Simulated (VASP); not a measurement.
# BiAs with PBEsol: from relaxation to properties, part 2 of 5

Aim: relax BiAs, then compute properties on the relaxed cell. The cell is invented: it takes the structure of COD entry 1527138, ScAs (space group 225 there), with some of its atoms replaced by other elements, volume scaled by an estimate. It may not be a known or stable phase. The atoms of the start are displaced at random from the sites of a Fm-3m cell.

VASP 6.6.1, plane waves and PAW; the level of theory is named at each step.

So far, gap on the k-mesh (eV): step 2 (rough relaxation of the start cell) 0.416.

**3. Full relaxation (PBEsol)**

Level of this step: PBEsol; plane waves and PAW (Bi_d, As); invented cell (VASP).

Properties are meant for the cell that this level of theory prefers, so cell and atoms are relaxed first (ISIF = 3) until forces and stress are small; EDIFFG sets the threshold.

Contents of INCAR:

```
SYSTEM = BiAs
PREC = Accurate
ENCUT = 400
EDIFF = 1E-06
NELM = 100
ISMEAR = 0
SIGMA = 0.05
LREAL = .FALSE.
ALGO = Normal
GGA = PS
NBANDS = 16
LORBIT = 11
LWAVE = .FALSE.
LCHARG = .FALSE.
IBRION = 2
NSW = 60
ISIF = 3
EDIFFG = -0.01
```

Contents of POSCAR:

```
BiAs
1.0
    3.6355318200     -2.0986806200      0.0000000000
    3.6355318200      2.0986806200      0.0000000000
   -2.3727330700      0.0000000000      3.5690279300
Bi As
1 1
Direct
    0.0222189710      0.0222189710      0.0512092180
    0.4819891570      0.4819891570      0.4529087820
```

Contents of KPOINTS:

```
Automatic mesh
0
Gamma
6 6 6
0 0 0
```

The projector-augmented-wave data sets are Bi_d and As (PBE family, release 64).

The cell reached was symmetrised within 0.01 Å before this step, which raises the operations from 1 to 2, which the run then keeps.

Run with:

```sh
$ mpirun -np 1 vasp_std
```

The program printed:

```text
[banner, memory and clock lines left out]
running    1 mpi-ranks, on    1 nodes
 distrk:  each k-point on    1 cores,    1 groups
 distr:  one band on    1 cores,    1 groups

 POSCAR found type information on POSCAR BiAs
 POSCAR found :  2 types and       2 ions
 [... a notice as in an earlier step ...]

 LDA part: xc-table for (Slater+PW92), standard interpolation
 POSCAR, INCAR and KPOINTS ok, starting setup
 FFT: planning ... GRIDC
 FFT: planning ... GRID_SOFT
 FFT: planning ... GRID
 WAVECAR not read
 entering main loop
       N       E                     dE             d eps       ncg     rms          rms(c)
DAV:   1     0.130664469952E+03    0.13066E+03   -0.86816E+03  2184   0.115E+03
DAV:   2    -0.126640427379E+01   -0.13193E+03   -0.12965E+03  2432   0.308E+02
DAV:   3    -0.945997475266E+01   -0.81936E+01   -0.81719E+01  2752   0.812E+01
DAV:   4    -0.962699383203E+01   -0.16702E+00   -0.16700E+00  2712   0.133E+01
DAV:   5    -0.963378377219E+01   -0.67899E-02   -0.67899E-02  3232   0.227E+00    0.232E+00
DAV:   6    -0.947926262660E+01    0.15452E+00   -0.50353E-01  3328   0.430E+00    0.128E+00
DAV:   7    -0.947659520632E+01    0.26674E-02   -0.54103E-02  2536   0.115E+00    0.594E-01
DAV:   8    -0.947520938581E+01    0.13858E-02   -0.47447E-03  2936   0.559E-01    0.961E-02
DAV:   9    -0.947511318011E+01    0.96206E-04   -0.88645E-04  2880   0.206E-01    0.465E-02
DAV:  10    -0.947512004109E+01   -0.68610E-05   -0.95765E-05  2800   0.567E-02    0.252E-02
DAV:  11    -0.947511803661E+01    0.20045E-05   -0.18103E-05  3112   0.300E-02    0.668E-03
DAV:  12    -0.947511790109E+01    0.13553E-06   -0.17848E-06  2456   0.911E-03
   1 F= -.94751179E+01 E0= -.94748657E+01  d E =-.947512E+01
 curvature:   0.00 expect dE= 0.000E+00 dE for cont linesearch  0.000E+00
 trial: gam= 0.00000 g(F)=  0.572E-03 g(S)=  0.111E-02 ort = 0.000E+00 (trialstep = 0.100E+01)
 search vector abs. value=  0.169E-02
 bond charge predicted
       N       E                     dE             d eps       ncg     rms          rms(c)
DAV:   1    -0.948038019325E+01   -0.52622E-02   -0.25999E-01  2864   0.492E+00    0.347E-01
DAV:   2    -0.947742937753E+01    0.29508E-02   -0.11693E-02  3032   0.124E+00    0.184E-01
DAV:   3    -0.947625339475E+01    0.11760E-02   -0.40446E-03  3072   0.870E-01    0.398E-02
DAV:   4    -0.947624977444E+01    0.36203E-05   -0.38414E-04  2792   0.217E-01    0.166E-02
DAV:   5    -0.947624327683E+01    0.64976E-05   -0.22794E-05  3528   0.702E-02    0.389E-03
DAV:   6    -0.947624340209E+01   -0.12526E-06   -0.30623E-06  2248   0.160E-02
   2 F= -.94762434E+01 E0= -.94759849E+01  d E =-.112550E-02
[... from here on, the cycles between the ionic steps are left out ...]
   3 F= -.94763795E+01 E0= -.94761156E+01  d E =-.126163E-02
   4 F= -.94767693E+01 E0= -.94764809E+01  d E =-.389780E-03
   5 F= -.94768017E+01 E0= -.94765197E+01  d E =-.422209E-03
   6 F= -.94768019E+01 E0= -.94765207E+01  d E =-.422321E-03
   7 F= -.94768925E+01 E0= -.94766060E+01  d E =-.906928E-04
   8 F= -.94770145E+01 E0= -.94767095E+01  d E =-.212638E-03
   9 F= -.94770749E+01 E0= -.94767625E+01  d E =-.604444E-04
  10 F= -.94770955E+01 E0= -.94767713E+01  d E =-.810181E-04
  11 F= -.94770977E+01 E0= -.94767761E+01  d E =-.832374E-04
  12 F= -.94770924E+01 E0= -.94767756E+01  d E =-.779469E-04
  13 F= -.94771299E+01 E0= -.94767987E+01  d E =-.374390E-04
 ZBRENT: can't locate minimum, use default step
 trial-energy change:   -0.000037  1 .order   -0.000039   -0.000042   -0.000035
 step:   2.6822(harm=  3.7985)  dis= 0.00416  next Energy=    -9.477212 (dE=-0.120E-03)
 bond charge predicted
       N       E                     dE             d eps       ncg     rms          rms(c)
DAV:   1    -0.947752667370E+01   -0.39740E-03   -0.97425E-02  2840   0.220E+00    0.120E-01
DAV:   2    -0.947737415824E+01    0.15252E-03   -0.33930E-03  2920   0.533E-01    0.712E-02
DAV:   3    -0.947718460163E+01    0.18956E-03   -0.64664E-04  3344   0.357E-01    0.139E-02
DAV:   4    -0.947718796994E+01   -0.33683E-05   -0.70388E-05  2768   0.890E-02    0.761E-03
DAV:   5    -0.947718798088E+01   -0.10938E-07   -0.48686E-06  2792   0.289E-02
  14 F= -.94771880E+01 E0= -.94768102E+01  d E =-.955407E-04
 curvature:  -3.86 expect dE=-0.309E-04 dE for cont linesearch -0.601E-05
 trial: gam= 0.10531 g(F)=  0.270E-05 g(S)=  0.532E-05 ort = 0.151E-04 (trialstep = 0.107E+01)
 search vector abs. value=  0.128E-04
 reached required accuracy - stopping structural energy minimisation
```

Elapsed: 3.1 min, on 1 MPI rank of Intel Xeon Platinum 8259CL at 2.50GHz (Skylake/Cascade Lake), shared host; peak memory 0.18 GiB.

OUTCAR, selected parts (step 3):

```text
  LATTYP: Found a base centered monoclinic cell.
 ALAT       =     7.2710636400
 B/A-ratio  =     0.5772692205
 C/A-ratio  =     0.5894281758
 COS(beta)  =    -0.5536305479

 Subroutine GETGRP returns: Found  2 space group operations
 (whereof  2 operations were pure point group operations)

The static configuration has the point symmetry C_1h.

 Found     68 irreducible k-points:

   k-points           NKPTS =     68   k-points in BZ     NKDIM =     68   number of bands    NBANDS=     16

   dimension x,y,z NGX =    28 NGY =   28 NGZ =   28
   dimension x,y,z NGXF=    56 NGYF=   56 NGZF=   56

   ENCUT  =  400.0 eV  29.40 Ry    5.42 a.u.   6.85  6.85  6.99*2*pi/ulx,y,z

   NELECT =      20.0000    total number of electrons

 E-fermi :   6.0521

 k-point     1 :       0.0000    0.0000    0.0000
  band No.  band energies     occupation
    ...
      6      -7.7157      2.00000
      7      -0.3173      2.00000
      8       4.4022      2.00000
      9       4.5720      2.00000
     10       4.6273      2.00000
     11       8.9538      0.00000
     12       9.5712      0.00000
     13       9.5988      0.00000
     14      12.2896      0.00000
     15      12.3117      0.00000
    ...

 k-point     2 :       0.1667    0.0000    0.0000
  band No.  band energies     occupation
    ...
      6      -7.4015      2.00000
      7      -1.1991      2.00000
      8       4.4624      2.00000
      9       4.5851      2.00000
     10       4.8206      2.00000
     11       8.2884      0.00000
     12       8.7292      0.00000
     13       8.8599      0.00000
     14      11.5729      0.00000
     15      12.3135      0.00000
    ...

  Total        0.0140663     -0.0009704      0.0002879      0.0000000      0.0000000     -0.0032890
  in kB        0.4132813     -0.0285110      0.0084598      0.0000000      0.0000000     -0.0966350
  external PRESSURE =       0.1310767 kB  Pullay stress =       0.0000000 kB

  energy-cutoff  :      400.00
  volume of cell :       54.53
      direct lattice vectors                 reciprocal lattice vectors
     3.610819894 -2.094831033 -0.010463342     0.138736203 -0.238682735  0.090930913
     3.610819894  2.094831033 -0.010463342     0.138736203  0.238682735  0.090930913
    -2.367057233  0.000000000  3.611494954     0.000803902  0.000000000  0.277420541

 POSITION                                       TOTAL-FORCE (eV/Angst)
 -----------------------------------------------------------------------------------
      0.02278      0.00000      0.18185        -0.004060      0.000000     -0.003386
      2.42515      0.00000      1.62822         0.004060      0.000000      0.003386
 -----------------------------------------------------------------------------------
    total drift:                                0.001139      0.000000     -0.000015

  FREE ENERGIE OF THE ION-ELECTRON SYSTEM (eV)
  ---------------------------------------------------
  free  energy   TOTEN  =        -9.4771879809 eV

  energy  without entropy=       -9.4764325186  energy(sigma->0) =       -9.47681025

 total charge
# of ion       s       p       d       tot
------------------------------------------
    1        1.552   1.251   9.943  12.746
    2        1.285   1.409   0.027   2.721
--------------------------------------------------
tot          2.837   2.660   9.970  15.467

[... 1 part as in an earlier step ...]

[... 7 further parts left out ...]
```

CONTCAR:

```
BiAs
   1.00000000000000
     3.6108198944199992   -2.0948310334232390   -0.0104633416980823
     3.6108198944199992    2.0948310334232390   -0.0104633416980823
    -2.3670572326576211    0.0000000000000000    3.6114949540376613
  Bi              As
     1     1
Direct
     0.0196967184805380    0.0196967184805380    0.0504669934245826
     0.4845114095194639    0.4845114095194639    0.4536510065754158
```

The k-mesh is coarse for a metal. The run keeps the 2 symmetry operations of its start, so it cannot find a distortion of lower symmetry.

Relaxation path:

```
step  energy less that of the first step (eV)  largest force (eV/Å)  pressure (GPa)  volume (Å³)
   1                                   0.0000                0.0770            0.15        54.46
   2                                  -0.0011                0.0320           -0.12        54.66
   3                                  -0.0013                0.0333           -0.30        54.77
   4                                  -0.0017                0.0280            0.05        54.45
   5                                  -0.0017                0.0299            0.01        54.52
   6                                  -0.0017                0.0299            0.01        54.53
   7                                  -0.0018                0.0218            0.02        54.52
   8                                  -0.0019                0.0180            0.08        54.51
   9                                  -0.0020                0.0150            0.02        54.57
  10                                  -0.0020                0.0116           -0.08        54.65
  11                                  -0.0020                0.0130           -0.09        54.63
  12                                  -0.0020                0.0143           -0.06        54.60
  13                                  -0.0020                0.0114           -0.01        54.58
  14                                  -0.0021                0.0053            0.01        54.53
```

```
     cell as run  before   after  change
           a (Å)   4.198   4.174  -0.6 %
           b (Å)   4.198   4.174  -0.6 %
           c (Å)   4.286   4.318  +0.8 %
           α (°)  118.65  118.44  -0.2 %
           β (°)  118.65  118.44  -0.2 %
           γ (°)   59.99   60.24  +0.4 %
volume (Å³/atom)   27.23   27.27  +0.1 %
```

The atoms that moved most (Å, as changes of fractional coordinates times the final cell):

```
atom      dx     dy      dz  length
 Bi1  -0.016  0.000  -0.003   0.017
 As2   0.016  0.000   0.003   0.017
```

The relaxed structure:

```xyz
2
Lattice="3.6108 -2.0948 -0.0105 3.6108 2.0948 -0.0105 -2.3671 0.0000 3.6115" Properties=species:S:1:pos:R:3 pbc="T T T"
Bi    0.0228    0.0000    0.1818
As    2.4251    0.0000    1.6282
```

Numbers from this step:

| Property | Result |
| --- | --- |
| irreducible k-points | 68 |
| symmetry operations | 2 |
| free energy (TOTEN) | -9.477 eV |
| energy at zero smearing | -9.477 eV |
| Fermi energy | 6.052 eV |
| pressure | 0.01311 GPa |
| metallic | yes |
| SCF cycles over all ionic steps | 76 |

It ends with a largest force of 0.005 eV/Å and a pressure of 0.01 GPa.

**4. Density, ELF and potential (PBEsol)**

The relaxed cell gets a fresh self-consistent run, on a basis set for its own volume, to fix the density and to check the remaining stress.

INCAR: that of step 3 with these lines changed.

```diff
@@ -13,6 +13,5 @@
 LWAVE = .FALSE.
-LCHARG = .FALSE.
-IBRION = 2
-NSW = 60
-ISIF = 3
-EDIFFG = -0.01
+LCHARG = .TRUE.
+ISIF = 2
+LELF = .TRUE.
+LVHAR = .TRUE.
```

Contents of POSCAR:

```
BiAs
1.0
    3.6108198944     -2.0948310334     -0.0104633417
    3.6108198944      2.0948310334     -0.0104633417
   -2.3670572327      0.0000000000      3.6114949540
Bi As
1 1
Direct
    0.0196967185      0.0196967185      0.0504669934
    0.4845114095      0.4845114095      0.4536510066
```

Contents of KPOINTS:

```
Automatic mesh
0
Gamma
6 6 5
0 0 0
```

Run with:

```sh
$ mpirun -np 1 vasp_std
```

The program printed:

```text
[... set-up lines as in an earlier step ...]
 entering main loop
       N       E                     dE             d eps       ncg     rms          rms(c)
DAV:   1     0.131467556088E+03    0.13147E+03   -0.87033E+03  1776   0.115E+03
DAV:   2    -0.103413054274E+01   -0.13250E+03   -0.12987E+03  1936   0.309E+02
DAV:   3    -0.945373769868E+01   -0.84196E+01   -0.83983E+01  2224   0.824E+01
DAV:   4    -0.962683594631E+01   -0.17310E+00   -0.17306E+00  2200   0.135E+01
DAV:   5    -0.963391489334E+01   -0.70789E-02   -0.70788E-02  2560   0.234E+00    0.231E+00
DAV:   6    -0.948082556457E+01    0.15309E+00   -0.50989E-01  2616   0.427E+00    0.128E+00
DAV:   7    -0.947864476965E+01    0.21808E-02   -0.51552E-02  2056   0.113E+00    0.603E-01
DAV:   8    -0.947724140977E+01    0.14034E-02   -0.46387E-03  2312   0.544E-01    0.916E-02
DAV:   9    -0.947713630457E+01    0.10511E-03   -0.93521E-04  2320   0.208E-01    0.462E-02
DAV:  10    -0.947714365922E+01   -0.73547E-05   -0.94477E-05  2232   0.551E-02    0.257E-02
DAV:  11    -0.947714181235E+01    0.18469E-05   -0.19675E-05  2384   0.312E-02    0.559E-03
DAV:  12    -0.947714175624E+01    0.56105E-07   -0.18105E-06  1888   0.827E-03
   1 F= -.94771418E+01 E0= -.94767492E+01  d E =-.785161E-03
```

Run time: 24 s. Hardware: 1 MPI rank; peak memory 0.17 GiB.

OUTCAR, selected parts (step 4):

```text
  LATTYP: Found a base centered monoclinic cell.
 ALAT       =     7.2216701091
 B/A-ratio  =     0.5801514059
 C/A-ratio  =     0.5979343650
 COS(beta)  =    -0.5505942325

The static configuration has the point symmetry C_1h.

 Found     55 irreducible k-points:

   k-points           NKPTS =     55   k-points in BZ     NKDIM =     55   number of bands    NBANDS=     16

   ENCUT  =  400.0 eV  29.40 Ry    5.42 a.u.   6.81  6.81  7.04*2*pi/ulx,y,z

   NELECT =      20.0000    total number of electrons

 E-fermi :   6.1293

 k-point     1 :       0.0000    0.0000    0.0000
  band No.  band energies     occupation
    ...
      6      -7.7173      2.00000
      7      -0.3201      2.00000
      8       4.3996      2.00000
      9       4.5701      2.00000
     10       4.6241      2.00000
     11       8.9535      0.00000
     12       9.5706      0.00000
     13       9.5969      0.00000
     14      12.2893      0.00000
     15      12.3118      0.00000
    ...

 k-point     2 :       0.1667    0.0000    0.0000
  band No.  band energies     occupation
    ...
      6      -7.4031      2.00000
      7      -1.2016      2.00000
      8       4.4603      2.00000
      9       4.5823      2.00000
     10       4.8181      2.00000
     11       8.2872      0.00000
     12       8.7285      0.00000
     13       8.8590      0.00000
     14      11.5729      0.00000
     15      12.3128      0.00000
    ...

  Total        0.1039908     -0.0930916     -0.0057262      0.0000000      0.0000000      0.0178690
  in kB        3.0553382     -2.7351093     -0.1682418      0.0000000      0.0000000      0.5250066
  external PRESSURE =       0.0506624 kB  Pullay stress =       0.0000000 kB

 POSITION                                       TOTAL-FORCE (eV/Angst)
 -----------------------------------------------------------------------------------
      0.02278      0.00000      0.18185        -0.031617      0.000000     -0.022812
      2.42515      0.00000      1.62822         0.031617      0.000000      0.022812
 -----------------------------------------------------------------------------------
    total drift:                               -0.000013      0.000000     -0.000294

  FREE ENERGIE OF THE ION-ELECTRON SYSTEM (eV)
  ---------------------------------------------------
  free  energy   TOTEN  =        -9.4771417562 eV

  energy  without entropy=       -9.4763565951  energy(sigma->0) =       -9.47674918

 total charge
# of ion       s       p       d       tot
------------------------------------------
    1        1.552   1.252   9.943  12.746
    2        1.285   1.408   0.027   2.720
--------------------------------------------------
tot          2.837   2.660   9.970  15.466

[... 3 parts as in an earlier step ...]

[... 7 further parts left out ...]
```

This step gave:

* SCF cycles: 12
* irreducible k-points: 55
* Fermi energy: 6.129 eV
* pressure: 0.005066 GPa

Valence electrons inside each PAW sphere by angular momentum. Sphere charges, by row:

```
atom  s (e)  p (e)  d (e)  tot (e)
 Bi1  1.552  1.252  9.943    12.75
 As2  1.285  1.408  0.027     2.72
```

Valence density in the ac plane of the cell as run, not the conventional one, at fractional y = 0.020, with atoms of Bi within 0.2 Å of it. It is the smooth field of the valence electrons, not physical close to the nuclei.

Values in units of 1e0 e/Å³, 14 rows by 14 columns, each cell a mean:
```
5.1 3.1 1.1 0.4 0.2 0.1 0.1 0.1 0.1 0.2 0.5 1.4 3.7 5.5
2.0 1.1 0.4 0.2 0.1 0.1 0.1 0.1 0.1 0.2 0.5 1.1 2.2 2.7
0.5 0.3 0.2 0.1 0.1 0.1 0.1 0.1 0.1 0.2 0.4 0.6 0.8 0.8
0.2 0.1 0.1 0.1 0.1 0.1 0.1 0.1 0.1 0.1 0.2 0.3 0.3 0.3
0.1 0.1 0.1 0.1 0.1 0.1 0.1 0.1 0.1 0.1 0.1 0.1 0.1 0.1
0.1 0.1 0.1 0.1 0.1 0.1 0.1 0.1 0.1 0.1 0.1 0.1 0.1 0.1
0.1 0.1 0.1 0.1 0.1 0.1 0.1 0.1 0.1 0.1 0.1 0.1 0.1 0.1
0.1 0.1 0.2 0.2 0.1 0.1 0.1 0.1 0.1 0.1 0.1 0.1 0.1 0.1
0.2 0.3 0.3 0.3 0.2 0.2 0.1 0.1 0.1 0.1 0.1 0.1 0.1 0.1
0.5 0.8 0.9 0.7 0.4 0.2 0.1 0.1 0.1 0.1 0.1 0.1 0.2 0.3
2.0 2.7 2.3 1.4 0.5 0.3 0.2 0.1 0.1 0.1 0.1 0.2 0.4 0.9
5.3 6.0 4.1 2.0 0.6 0.3 0.1 0.1 0.1 0.1 0.2 0.3 1.1 2.6
9.1 8.3 4.4 1.7 0.5 0.2 0.1 0.1 0.1 0.1 0.3 0.7 2.6 5.8
9.2 7.0 2.9 1.0 0.3 0.1 0.1 0.1 0.1 0.2 0.4 1.2 4.0 7.4
```
Columns run along a (4.2 Å), rows up along c (4.3 Å). Atoms in or near the plane, at fractional coordinates: Bi at (0.02, 0.05).

ELF in the ac plane of the cell as run, not the conventional one, at fractional y = 0.020, with atoms of Bi within 0.2 Å of it. It is the smooth field of the valence electrons, not physical close to the nuclei.

Values, 14 rows by 14 columns, each cell a mean:
```
0.31 0.43 0.54 0.44 0.28 0.16 0.09 0.10 0.20 0.33 0.50 0.56 0.38 0.28
0.52 0.55 0.46 0.33 0.17 0.10 0.08 0.10 0.22 0.36 0.51 0.58 0.52 0.48
0.52 0.44 0.30 0.18 0.10 0.08 0.08 0.11 0.22 0.35 0.46 0.54 0.57 0.57
0.36 0.27 0.16 0.11 0.10 0.10 0.09 0.10 0.18 0.29 0.40 0.44 0.45 0.43
0.18 0.12 0.10 0.11 0.13 0.13 0.10 0.09 0.13 0.19 0.28 0.31 0.31 0.26
0.09 0.09 0.12 0.16 0.17 0.15 0.10 0.09 0.10 0.13 0.16 0.17 0.15 0.12
0.10 0.13 0.18 0.21 0.20 0.17 0.12 0.10 0.11 0.13 0.15 0.14 0.12 0.10
0.19 0.24 0.27 0.28 0.26 0.22 0.17 0.16 0.18 0.20 0.20 0.18 0.16 0.16
0.29 0.33 0.35 0.34 0.31 0.28 0.24 0.23 0.25 0.26 0.25 0.23 0.22 0.24
0.43 0.48 0.50 0.48 0.38 0.32 0.30 0.28 0.29 0.29 0.28 0.28 0.30 0.34
0.46 0.42 0.45 0.51 0.45 0.35 0.32 0.29 0.28 0.28 0.29 0.32 0.39 0.48
0.26 0.22 0.31 0.48 0.47 0.36 0.29 0.25 0.24 0.25 0.31 0.38 0.50 0.43
0.43 0.30 0.31 0.51 0.44 0.33 0.23 0.18 0.19 0.25 0.37 0.50 0.44 0.26
0.46 0.29 0.43 0.53 0.38 0.26 0.15 0.13 0.18 0.28 0.44 0.54 0.35 0.26
```
Columns run along a (4.2 Å), rows up along c (4.3 Å). Atoms in or near the plane, at fractional coordinates: Bi at (0.02, 0.05).

Electrostatic potential energy in the ac plane of the cell as run, not the conventional one, at fractional y = 0.020, with atoms of Bi within 0.2 Å of it. With pseudopotentials it is smooth inside the atoms' cores, unlike the true potential.

Values in eV, 14 rows by 14 columns, each cell a mean:
```
-86 -68 -31  -9  -1   2   3   3   1  -2 -14 -42 -76 -90
-51 -31  -9  -2   2   3   3   3   1  -2 -12 -33 -56 -62
-13  -5  -1   1   3   3   3   3   1  -1  -6 -14 -24 -23
 -2   0   2   3   3   3   3   3   2   0  -2  -4  -5  -4
  2   2   3   3   3   3   3   3   2   2   1   0   0   1
  3   3   3   3   3   3   3   3   3   3   2   2   2   3
  3   3   2   2   2   2   3   3   3   3   3   3   3   3
  1   1   0  -1   0   1   2   3   3   3   3   3   3   2
 -2  -4  -5  -5  -3  -1   1   2   3   3   3   2   2   1
-15 -24 -27 -20  -7  -3   1   2   2   2   2   1  -1  -4
-51 -63 -59 -42 -14  -4   0   2   2   2   1  -1  -8 -25
-87 -92 -80 -54 -17  -3   1   2   2   2  -1  -6 -31 -61
-96 -96 -81 -48 -11  -2   2   2   2   1  -4 -20 -62 -89
-96 -94 -65 -30  -4   0   2   3   2  -1  -9 -35 -78 -95
```
Columns run along a (4.2 Å; values clipped at the 3rd and 97th percentile), rows up along c (4.3 Å). Atoms in or near the plane, at fractional coordinates: Bi at (0.02, 0.05).

In this run the pressure is 0.01 GPa, with stress components up to 0.31 GPa and forces up to 0.039 eV/Å, so either the cell is not fully relaxed at these settings or the loop stopped before the stress settled.

(Continued in part 3 of 5.)

[Lines on the potential files, build, host, timing and source positions are cut from VASP's logs without a mark.]

[Logs are printed without paths, hosts, clocks, repeated set-up lines and the standing remarks that a program may print on its own settings, such as how far it seeks lower states.]

[Hosts, paths, dates, database ids (printed as entryN), source tags and the programs' standing remarks are cut or masked in the printed files.]

[A measured line is paired with the nearest computed mode of its activity, which favours agreement.]

[In band tables of VASP the shares of atoms and orbitals are scaled to a sum of 1 inside the atoms' spheres.]
